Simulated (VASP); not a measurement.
# ZnPt (P4/mmm) in VASP: notebook

One crystal, ZnPt, is run at these levels: r2SCAN; tasks: single point.

All numbers are computed with VASP 6.6.1; they aren't measurements. Logs are shortened: lines on timing, memory, paths and dates and some standing lists are left out, and cuts for length are marked.

## (1) The structure

It takes space group P4/mmm (No. 123, tetragonal). Conventional cell: a = 2.855 Å, b = 2.855 Å, c = 3.471 Å, α = 90.00°, β = 90.00°, γ = 90.00°. Zn (site symmetry 4/mmm) has 8 Pt at 2.66 Å and 4 Zn at 2.85 Å as nearest neighbours. Pt (site symmetry 4/mmm) is surrounded by 8 Zn at 2.66 Å and 4 Pt at 2.85 Å.

## (2) Single point, r2SCAN

Contents of POSCAR:

```
ZnPt
1.0
    2.8547907009      0.0000000000      0.0000000000
    0.0000000000      2.8547907009      0.0000000000
    0.0000000000      0.0000000000      3.4710734482
Zn Pt
1 1
Direct
    0.5000000000      0.5000000000      0.5000000000
    0.0000000000      0.0000000000      0.0000000000
```

Contents of INCAR.step1:

```
SYSTEM = ZnPt
PREC = Accurate
ENCUT = 520
ISMEAR = 0
SIGMA = 0.1
LREAL = .FALSE.
LASPH = .TRUE.
NELM = 100
NBANDS = 18
GGA = PE
ALGO = Normal
EDIFF = 1E-4
LWAVE = .TRUE.
LCHARG = .FALSE.
```

Contents of INCAR.step2:

```
SYSTEM = ZnPt
PREC = Accurate
ENCUT = 520
EDIFF = 1E-6
ISMEAR = 0
SIGMA = 0.1
LREAL = .FALSE.
LASPH = .TRUE.
NELM = 100
ALGO = Normal
ISIF = 2
LWAVE = .FALSE.
LCHARG = .TRUE.
METAGGA = R2SCAN
LMIXTAU = .TRUE.
LELF = .TRUE.
LVHAR = .TRUE.
NBANDS = 18
ISTART = 1
```

Contents of KPOINTS:

```
regular mesh
0
G
  14 14 12
  0 0 0
```

Potentials or basis: VASP PAW PBE potentials, release 64 (Zn, Pt).

Launch:

```bash
$ cat potpaw_PBE.64/Zn/POTCAR potpaw_PBE.64/Pt/POTCAR > POTCAR
$ cp INCAR.step1 INCAR
$ mpirun -np 1 vasp_std > vasp.out
$ cp INCAR.step2 INCAR
$ mpirun -np 1 vasp_std > vasp.out
```

OUTCAR:

```text
SYSTEM = ZnPt
   PREC = Accurate
   ENCUT = 520
   EDIFF = 1E-6
   ISMEAR = 0
   LREAL = .FALSE.
   LASPH = .TRUE.
   NELM = 100
   ISIF = 2
   METAGGA = R2SCAN
   ISTART = 1

 ion  position               nearest neighbor table
   1  0.500  0.500  0.500-   2 2.66   2 2.66   2 2.66   2 2.66   2 2.66   2 2.66   2 2.66   2 2.66

   2  0.000  0.000  0.000-   1 2.66   1 2.66   1 2.66   1 2.66   1 2.66   1 2.66   1 2.66   1 2.66

  LATTYP: Found a simple tetragonal cell.
 ALAT       =     2.8547907009
 C/A-ratio  =     1.2158766830

  Lattice vectors:

 A1 = (   2.8547907009,   0.0000000000,   0.0000000000)
 A2 = (   0.0000000000,   2.8547907009,   0.0000000000)
 A3 = (   0.0000000000,   0.0000000000,   3.4710734482)

Analysis of symmetry for initial positions (statically):
=====================================================================
 Subroutine PRICEL returns:
 Original cell was already a primitive cell.

 Routine SETGRP: Setting up the symmetry group for a
 simple tetragonal supercell.

 Subroutine GETGRP returns: Found 16 space group operations
 (whereof 16 operations were pure point group operations)
 out of a pool of 16 trial point group operations.

The static configuration has the point symmetry D_4h.

Analysis of symmetry for dynamics (positions and initial velocities):
=====================================================================
 Subroutine PRICEL returns:
 Original cell was already a primitive cell.

 Routine SETGRP: Setting up the symmetry group for a
 simple tetragonal supercell.

 Subroutine GETGRP returns: Found 16 space group operations
 (whereof 16 operations were pure point group operations)
 out of a pool of 16 trial point group operations.

The dynamic configuration has the point symmetry D_4h.

 Subroutine INISYM returns: Found 16 space group operations
 (whereof 16 operations are pure point group operations),
 and found     1 'primitive' translations

----------------------------------------------------------------------------------------

                                     Primitive cell

  volume of cell :      28.2887

  direct lattice vectors                    reciprocal lattice vectors
     2.854790701  0.000000000  0.000000000     0.350288377  0.000000000  0.000000000
     0.000000000  2.854790701  0.000000000     0.000000000  0.350288377  0.000000000
     0.000000000  0.000000000  3.471073448     0.000000000  0.000000000  0.288095315

  length of vectors
     2.854790701  2.854790701  3.471073448     0.350288377  0.350288377  0.288095315

  position of ions in fractional coordinates (direct lattice)
     0.500000000  0.500000000  0.500000000
     0.000000000  0.000000000  0.000000000

  ion indices of the primitive-cell ions
   primitive index   ion index
                 1           1
                 2           2

----------------------------------------------------------------------------------------

 KPOINTS: regular mesh

Automatic generation of k-mesh.
 Grid dimensions read from file:
 generate k-points for:   14   14   12

 Generating k-lattice:

  Cartesian coordinates                     Fractional coordinates (reciprocal lattice)
     0.025020598  0.000000000  0.000000000     0.071428571  0.000000000  0.000000000
     0.000000000  0.025020598  0.000000000     0.000000000  0.071428571  0.000000000
     0.000000000  0.000000000  0.024007943     0.000000000  0.000000000  0.083333333

  Length of vectors
     0.025020598  0.025020598  0.024007943

  Shift w.r.t. Gamma in fractional coordinates (k-lattice)
     0.000000000  0.000000000  0.000000000

 Subroutine IBZKPT returns following result:
 ===========================================

 Found    252 irreducible k-points:

 Following reciprocal coordinates:
            Coordinates               Weight
  0.000000  0.000000  0.000000      1.000000
  0.071429  0.000000  0.000000      4.000000
  0.142857  0.000000  0.000000      4.000000
  0.214286  0.000000  0.000000      4.000000
  0.285714  0.000000  0.000000      4.000000
  0.357143  0.000000  0.000000      4.000000
[... 16 lines left out ...]
  0.285714  0.214286  0.000000      8.000000
  0.357143  0.214286  0.000000      8.000000
 [... further k-points ...]
   k-points           NKPTS =    252   k-points in BZ     NKDIM =    252   number of bands    NBANDS=     18
   number of dos      NEDOS =    301   number of ions     NIONS =      2
   total plane-waves  NPLWV =  16128
   dimension x,y,z NGX =    24 NGY =   24 NGZ =   28
   dimension x,y,z NGXF=    48 NGYF=   48 NGZF=   56
   ions per type =               1   1
   NGX,Y,Z   is equivalent  to a cutoff of  13.98, 13.98, 13.41 a.u.
   NGXF,Y,Z  is equivalent  to a cutoff of  27.95, 27.95, 26.82 a.u.
 SYSTEM =  ZnPt
   PREC   = accura    normal or accurate (medium, high low for compatibility)
   ISTART =      1    job   : 0-new  1-cont  2-samecut
   ICHARG =      0    charge: 1-file 2-atom 10-const
   ISPIN  =      1    spin polarized calculation?
   LNONCOLLINEAR =      F non collinear calculations
   LSORBIT =      F    spin-orbit coupling
   LASPH  =      T    aspherical Exc in radial PAW
   ENCUT  =  520.0 eV  38.22 Ry    6.18 a.u.   5.31  5.31  6.45*2*pi/ulx,y,z
   NELM   =    100;   NELMIN=  2; NELMDL=  0     # of ELM steps
   EDIFF  = 0.1E-05   stopping-criterion for ELM
   LREAL  =      F    real-space projection
   EDIFFG = 0.1E-04   stopping-criterion for IOM
   NSW    =      0    number of steps for IOM
   IBRION =     -1    ionic relax: 0-MD 1-quasi-New 2-CG
   NFREE  =      0    steps in history (QN), initial steepest desc. (CG)
   ISIF   =      2    stress and relaxation
   ISYM   =      2    0-nonsym 1-usesym 2-fastsym
   POTIM  = 0.5000    time-step for ionic-motion
   TEBEG  =    0.0;   TEEND  =   0.0 temperature during run
   PSTRESS=    0.0 pullay stress
   NELECT =      22.0000    total number of electrons
   NUPDOWN=      -1.0000    fix difference up-down
   EMIN   =  10.00;   EMAX   =-10.00  energy-range for DOS
   EFERMI =   0.00;   METHOD = LEGACY
   ISMEAR =     0;   SIGMA  =   0.10  broadening in eV -4-tet -1-fermi 0-gaus
   EFERMI_NEDOS =   21; number of points for ismear=-14 and -15
   IALGO  =     38    algorithm
   IMIX   =      4    mixing-type and parameters
     AMIX     =   0.40;   BMIX     =  1.00
     AMIX_MAG =   1.60;   BMIX_MAG =  1.00
  volume/ion in A,a.u.               =      14.14        95.45
  Fermi-wavevector in a.u.,A,eV,Ry     =   1.505491  2.844966 30.837663  2.266504
  Thomas-Fermi vector in A             =   2.616333
   LORBIT       =      0    0 simple, 1 ext, 2 COOP (PROOUT), +10 PAW based schemes
   METAGGA = R2SCAN    functional components
   LHFCALC =     F    Hartree Fock is set to
   AEXX    =    0.0000 exact exchange contribution
   IVDW    =     0    specifies the selected vdW correction
   LEPSILON=     F    determine dielectric tensor
   LRPA    =     F    only Hartree local field effects (RPA)
 non-spin polarized calculation
 Gauss-broadening in eV      SIGMA  =   0.10
  energy-cutoff  :      520.00
  volume of cell :       28.29
 maximum number of plane-waves:       778
 NGX is ok and might be reduce to    24
   NGX = 11   NGY = 11   NGZ = 13

 number of electron      22.0000012 magnetization

 Free energy of the ion-electron system (eV)
  ---------------------------------------------------
  ext. energy  EPLUGINS =         0.00000000
  ---------------------------------------------------
  free energy    TOTEN  =       -61.65671983 eV

  energy without entropy =      -61.65488573  energy(sigma->0) =      -61.65580278

 E-fermi :   7.4482     XC(G=0): -14.0685

 val. band max:        7.4459604672   @ k =   0.4286   0.4286   0.1667
 cond. band min:       7.4541414224   @ k =   0.4286   0.0714   0.4167
 fundamental gap:      0.0081809552
 Fermi energy:         7.4481834527

 k-point     1 :       0.0000    0.0000    0.0000
  band No.  band energies     occupation
      1      -3.4436      2.00000
      2      -0.6636      2.00000
      3      -0.6208      2.00000
      4       0.1791      2.00000
      5       0.1791      2.00000
      6       0.4117      2.00000
[... 10 lines left out ...]
     17      23.8839      0.00000
     18      25.7513      0.00000

 k-point     2 :       0.0714    0.0000    0.0000
  band No.  band energies     occupation
      1      -3.3249      2.00000
      2      -0.6301      2.00000
      3      -0.5887      2.00000
      4       0.1687      2.00000
      5       0.1886      2.00000
      6       0.4016      2.00000
[... 10 lines left out ...]
     17      24.5683      0.00000
     18      25.8193      0.00000

 k-point     3 :       0.1429    0.0000    0.0000
  band No.  band energies     occupation
      1      -2.9764      2.00000
      2      -0.5543      2.00000
      3      -0.4816      2.00000
      4       0.1401      2.00000
      5       0.2156      2.00000
      6       0.3735      2.00000
[... 10 lines left out ...]
     17      25.8444      0.00000
     18      26.6611      0.00000

 k-point     4 :       0.2143    0.0000    0.0000
  band No.  band energies     occupation
      1      -2.4208      2.00000
      2      -0.4550      2.00000
      3      -0.3188      2.00000
      4       0.1004      2.00000
      5       0.2549      2.00000
      6       0.3334      2.00000
[... 375 lines left out ...]
      4      -0.0608      2.00000
      5       0.2063      2.00000
      6       0.3255      2.00000
[... 10 lines left out ...]
     17      25.1077      0.00000
     18      25.4342      0.00000

 k-point    23 :       0.2857    0.2143    0.0000
  band No.  band energies     occupation
      1      -1.0141      2.00000
      2      -0.2214      2.00000
      3      -0.1257      2.00000
      4      -0.0085      2.00000
      5       0.1421      2.00000
      6       0.4601      2.00000
[... 10 lines left out ...]
     17      23.6438      0.00000
     18      24.3175      0.00000

 k-point    24 :       0.3571    0.2143    0.0000
  band No.  band energies     occupation
      1      -0.6296      2.00000
      2      -0.1975      2.00000
      3      -0.1693      2.00000
      4       0.0630      2.00000
      5       0.0818      2.00000
      6       0.8696      2.00000
[... 10 lines left out ...]
     17      22.1092      0.00000
     18      23.3637      0.00000

 [... further k-points ...]
[... 5 lines left out ...]
  --------------------------------------------------------------------------------------
  -------------------------------------------------------------------------------------
  Total        0.1492306      0.1492306      0.1771997      0.0000000     -0.0000000      0.0000000
  in kB        8.4519354      8.4519354     10.0360103      0.0000000     -0.0000000      0.0000000
  external PRESSURE =       8.9799604 kB  Pullay stress =       0.0000000 kB

 VOLUME and BASIS-vectors are now :
 -----------------------------------------------------------------------------
  energy-cutoff  :      520.00
  volume of cell :       28.29
      direct lattice vectors                 reciprocal lattice vectors
     2.854790701  0.000000000  0.000000000     0.350288377  0.000000000  0.000000000
     0.000000000  2.854790701  0.000000000     0.000000000  0.350288377  0.000000000
     0.000000000  0.000000000  3.471073448     0.000000000  0.000000000  0.288095315

 POSITION                                       TOTAL-FORCE (eV/Angst)
 -----------------------------------------------------------------------------------
      1.42740      1.42740      1.73554         0.000000      0.000000      0.000000
      0.00000      0.00000      0.00000         0.000000      0.000000      0.000000
 -----------------------------------------------------------------------------------
    total drift:                                0.000000      0.000000     -0.000000

  FREE ENERGIE OF THE ION-ELECTRON SYSTEM (eV)
  ---------------------------------------------------
  free  energy   TOTEN  =       -61.6567198251 eV

  energy  without entropy=      -61.6548857342  energy(sigma->0) =      -61.65580278
```

Wall time 3 min (1 thread of Intel Xeon Platinum 8488C (Sapphire Rapids), shared host); peak memory 0.26 GiB.

What came out:

```yaml
Free_energy: -61.6567 eV
Pressure: 0.9 GPa
Band_gap_on_the_k_mesh: none (metal or under the smearing width)
```

Stress tensor (GPa, compression positive):
```
0.85 0.00 0.00
0.00 0.85 0.00
0.00 0.00 1.00
```

Caveat: the PAW data sets were made with another functional, which shifts forces and pressure a little.

## (3) Single point, r2SCAN

POSCAR is that of step 2.

Contents of INCAR.step1:

```
ALGO = Normal
EDIFF = 1E-4
ENCUT = 520
GGA = PE
ISMEAR = 0
LASPH = True
LCHARG = False
LREAL = False
LWAVE = True
NBANDS = 18
NELM = 100
PREC = Accurate
SIGMA = 0.1
```

Contents of INCAR.step2:

```
ALGO = Normal
EDIFF = 1E-7
ENCUT = 520
ISIF = 2
ISMEAR = 0
ISTART = 1
LASPH = True
LCHARG = True
LELF = True
LMIXTAU = True
LREAL = False
LVHAR = True
LWAVE = False
METAGGA = R2SCAN
NBANDS = 18
NELM = 100
PREC = Accurate
SIGMA = 0.1
```

Contents of KPOINTS:

```
k-points
0
Gamma
  14 14 12
```

Potentials or basis: VASP PAW PBE potentials, release 64 (Zn, Pt).

Launch:

```bash
$ cat potpaw_PBE.64/Zn/POTCAR potpaw_PBE.64/Pt/POTCAR > POTCAR
$ cp INCAR.step1 INCAR
$ mpirun -np 1 vasp_std > vasp.out
$ cp INCAR.step2 INCAR
$ mpirun -np 1 vasp_std > vasp.out
```

It took 3.1 min on 1 thread of Intel Xeon Platinum 8488C (Sapphire Rapids), shared host; peak memory 0.26 GiB.

It converged, with:

```yaml
Free_energy: -61.6567 eV
Pressure: 0.9 GPa
Band_gap_on_the_k_mesh: none (metal or under the smearing width)
```

Stress tensor (GPa, compression positive):
```
0.85 0.00 0.00
0.00 0.85 0.00
0.00 0.00 1.00
```

Levels at points of the mesh, in eV from the Fermi level:
```
           k point  band 8  band 9  band 10  band 11  band 12  band 13  band 14  band 15
(0.00, 0.00, 0.00)   -4.24   -1.65    -1.65    -1.10     2.74     8.87     8.87     9.74
(0.50, 0.00, 0.00)   -4.53   -4.27    -2.89    -1.75     1.24     9.77    10.26    12.29
(0.50, 0.50, 0.00)   -2.76   -2.76    -0.44    -0.44     0.19     5.36     6.15     9.87
(0.00, 0.00, 0.50)   -5.21   -2.62    -2.62    -2.00    -1.18    12.79    14.67    14.67
(0.50, 0.00, 0.50)   -2.30   -1.92    -1.75    -1.33    -1.30     3.29     4.69    14.45
(0.50, 0.50, 0.50)   -5.45   -1.38     0.21     3.24     5.32     5.32     5.74     7.52
```

Caveat: the PAW data sets were made with another functional, which shifts forces and pressure a little.

## (4) Single point, r2SCAN

This run uses another cell than the first one, of 13.30 Å³/atom, 0.940 times its volume.

Contents of POSCAR:

```
ZnPt
1.0
    2.8047943176      0.0000000000      0.0000000000
    0.0000000000      2.8047943176      0.0000000000
    0.0000000000      0.0000000000      3.3801670675
Zn Pt
1 1
Direct
    0.5000000000      0.5000000000      0.5000000000
    0.0000000000      0.0000000000      0.0000000000
```

Contents of INCAR.step1:

```
SYSTEM = ZnPt
PREC = Accurate ; ENCUT = 520
ISMEAR = 0 ; SIGMA = 0.1
LREAL = .False. ; LASPH = .True.
NELM = 100 ; NBANDS = 18
GGA = PE ; ALGO = Normal
EDIFF = 1E-4 ; LWAVE = .True.
LCHARG = .False.
```

Contents of INCAR.step2:

```
SYSTEM = ZnPt
PREC = Accurate ; ENCUT = 520
EDIFF = 1E-7 ; ISMEAR = 0
SIGMA = 0.1 ; LREAL = .False.
LASPH = .True. ; NELM = 100
ALGO = Normal ; ISIF = 2
LWAVE = .False. ; LCHARG = .False.
METAGGA = R2SCAN ; LMIXTAU = .True.
NBANDS = 18 ; ISTART = 1
```

Contents of KPOINTS:

```
Automatic mesh
0
Gamma
  14 14 12
  0 0 0
```

Launch:

```bash
$ cat potpaw_PBE.64/Zn/POTCAR potpaw_PBE.64/Pt/POTCAR > POTCAR
$ cp INCAR.step1 INCAR
$ mpirun -np 1 vasp_std > vasp.out
$ cp INCAR.step2 INCAR
$ mpirun -np 1 vasp_std > vasp.out
```

Wall time 3.2 min (1 thread of Intel Xeon Platinum 8488C (Sapphire Rapids), shared host); peak memory 0.25 GiB.

Results (log left out):

```yaml
Free_energy: -61.5753 eV
Pressure: 15.5 GPa
Band_gap_on_the_k_mesh: none (metal or under the smearing width)
```

Levels at points of the mesh, in eV from the Fermi level:
```
           k point  band 9  band 10  band 11  band 12  band 13  band 14
(0.00, 0.00, 0.00)   -1.72    -1.72    -1.16     2.89     8.99     8.99
(0.50, 0.00, 0.00)   -4.46    -3.16    -1.87     1.35    10.07    10.77
(0.50, 0.50, 0.00)   -2.86    -0.67    -0.67     0.23     5.72     6.70
(0.00, 0.00, 0.50)   -2.86    -2.86    -2.03    -1.26    12.90    15.07
(0.50, 0.00, 0.50)   -2.17    -1.84    -1.57    -1.30     3.62     5.20
(0.50, 0.50, 0.50)   -1.40     0.25     3.43     5.49     5.49     5.84
```

Caveat: so large a pressure means that the cell lies far from this level's equilibrium, or that cutoff or potentials fall short; the potentials were made for another functional, which shifts forces and pressure. Spin-orbit coupling is left out, which matters for the levels of Pt.

(Part 1 of 2 ends here.)
